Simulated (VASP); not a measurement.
# Pd: energy at fixed spin moment

Pd, Fm-3m (no. 225), 1 atom in the cell. PBE, fixed spin moment; PAW potentials Pd (PBE set).

The cell is changed on purpose: volume scaled by 1.03.

Volume against the source cell: 1.03.

## Input

INCAR.step1:
```
SYSTEM = Pd
PREC = Accurate
ENCUT = 450
EDIFF = 1E-7
NELM = 200
ALGO = Normal
ISMEAR = 1
SIGMA = 0.1
LREAL = .FALSE.
LASPH = .TRUE.
LMAXMIX = 4
LORBIT = 11
LWAVE = .FALSE.
LCHARG = .FALSE.
GGA = PE
ISPIN = 2
ISIF = 2
NUPDOWN = 0.0
MAGMOM = 0
```

INCAR.step2, as INCAR.step1 but for:
```
- NUPDOWN = 0.0
- MAGMOM = 0
+ NUPDOWN = 0.13
+ MAGMOM = 0.13
```

INCAR.step3 to INCAR.step9 change the same tags: MAGMOM = 0.26, 0.39, 0.52, 0.65, 0.78, 0.91, 1.04; NUPDOWN = 0.26, 0.39, 0.52, 0.65, 0.78, 0.91, 1.04.

INCAR.step10, as INCAR.step9 but for:
```
- NUPDOWN = 1.04
```

KPOINTS:
```
k-points
0
Gamma
  18 18 18
```

POSCAR:
```
Pd
1.0
    0.0000000000      1.9657735307      1.9657735307
    1.9657735307      0.0000000000      1.9657735307
    1.9657735307      1.9657735307      0.0000000000
Pd
1
Direct
    0.0000000000      0.0000000000      0.0000000000
```

Commands (each step's output is kept before the next begins):
```
cat potpaw_PBE.64/Pd/POTCAR > POTCAR
cp INCAR.step1 INCAR
mpirun -np 4 vasp_std > vasp.out
rm WAVECAR CHG
cp INCAR.step2 INCAR
mpirun -np 4 vasp_std > vasp.out
rm WAVECAR CHG
cp INCAR.step3 INCAR
mpirun -np 4 vasp_std > vasp.out
rm WAVECAR CHG
cp INCAR.step4 INCAR
mpirun -np 4 vasp_std > vasp.out
rm WAVECAR CHG
cp INCAR.step5 INCAR
mpirun -np 4 vasp_std > vasp.out
rm WAVECAR CHG
cp INCAR.step6 INCAR
mpirun -np 4 vasp_std > vasp.out
rm WAVECAR CHG
cp INCAR.step7 INCAR
mpirun -np 4 vasp_std > vasp.out
rm WAVECAR CHG
cp INCAR.step8 INCAR
mpirun -np 4 vasp_std > vasp.out
rm WAVECAR CHG
cp INCAR.step9 INCAR
mpirun -np 4 vasp_std > vasp.out
rm WAVECAR CHG
cp INCAR.step10 INCAR
mpirun -np 4 vasp_std > vasp.out
```

## Result

- Moment at the minimum, by a parabola through the lowest point and its neighbours (muB per cell): 0.23
- Energy there by the same parabola, against the smallest moment (meV/atom): -1.3
- Moment left free (muB per cell): 0.25

Energy at fixed total moment:

| Moment (muB per cell) | Energy (meV/atom) | Pressure (GPa) |
|---|---|---|
| 0.00 | 0.0 | 1.1 |
| 0.13 | -0.6 | 1.1 |
| 0.26 | -1.3 | 1.3 |
| 0.39 | 0.5 | 1.6 |
| 0.52 | 14.6 | 1.9 |
| 0.65 | 59.1 | 2.2 |
| 0.78 | 138.2 | 3.0 |
| 0.91 | 256.8 | 4.0 |
| 1.04 | 405.0 | 5.3 |

VASP 6.6.1 took 111 s on 4 cores (Intel Xeon 6975P-C (Granite Rapids)), a shared host.
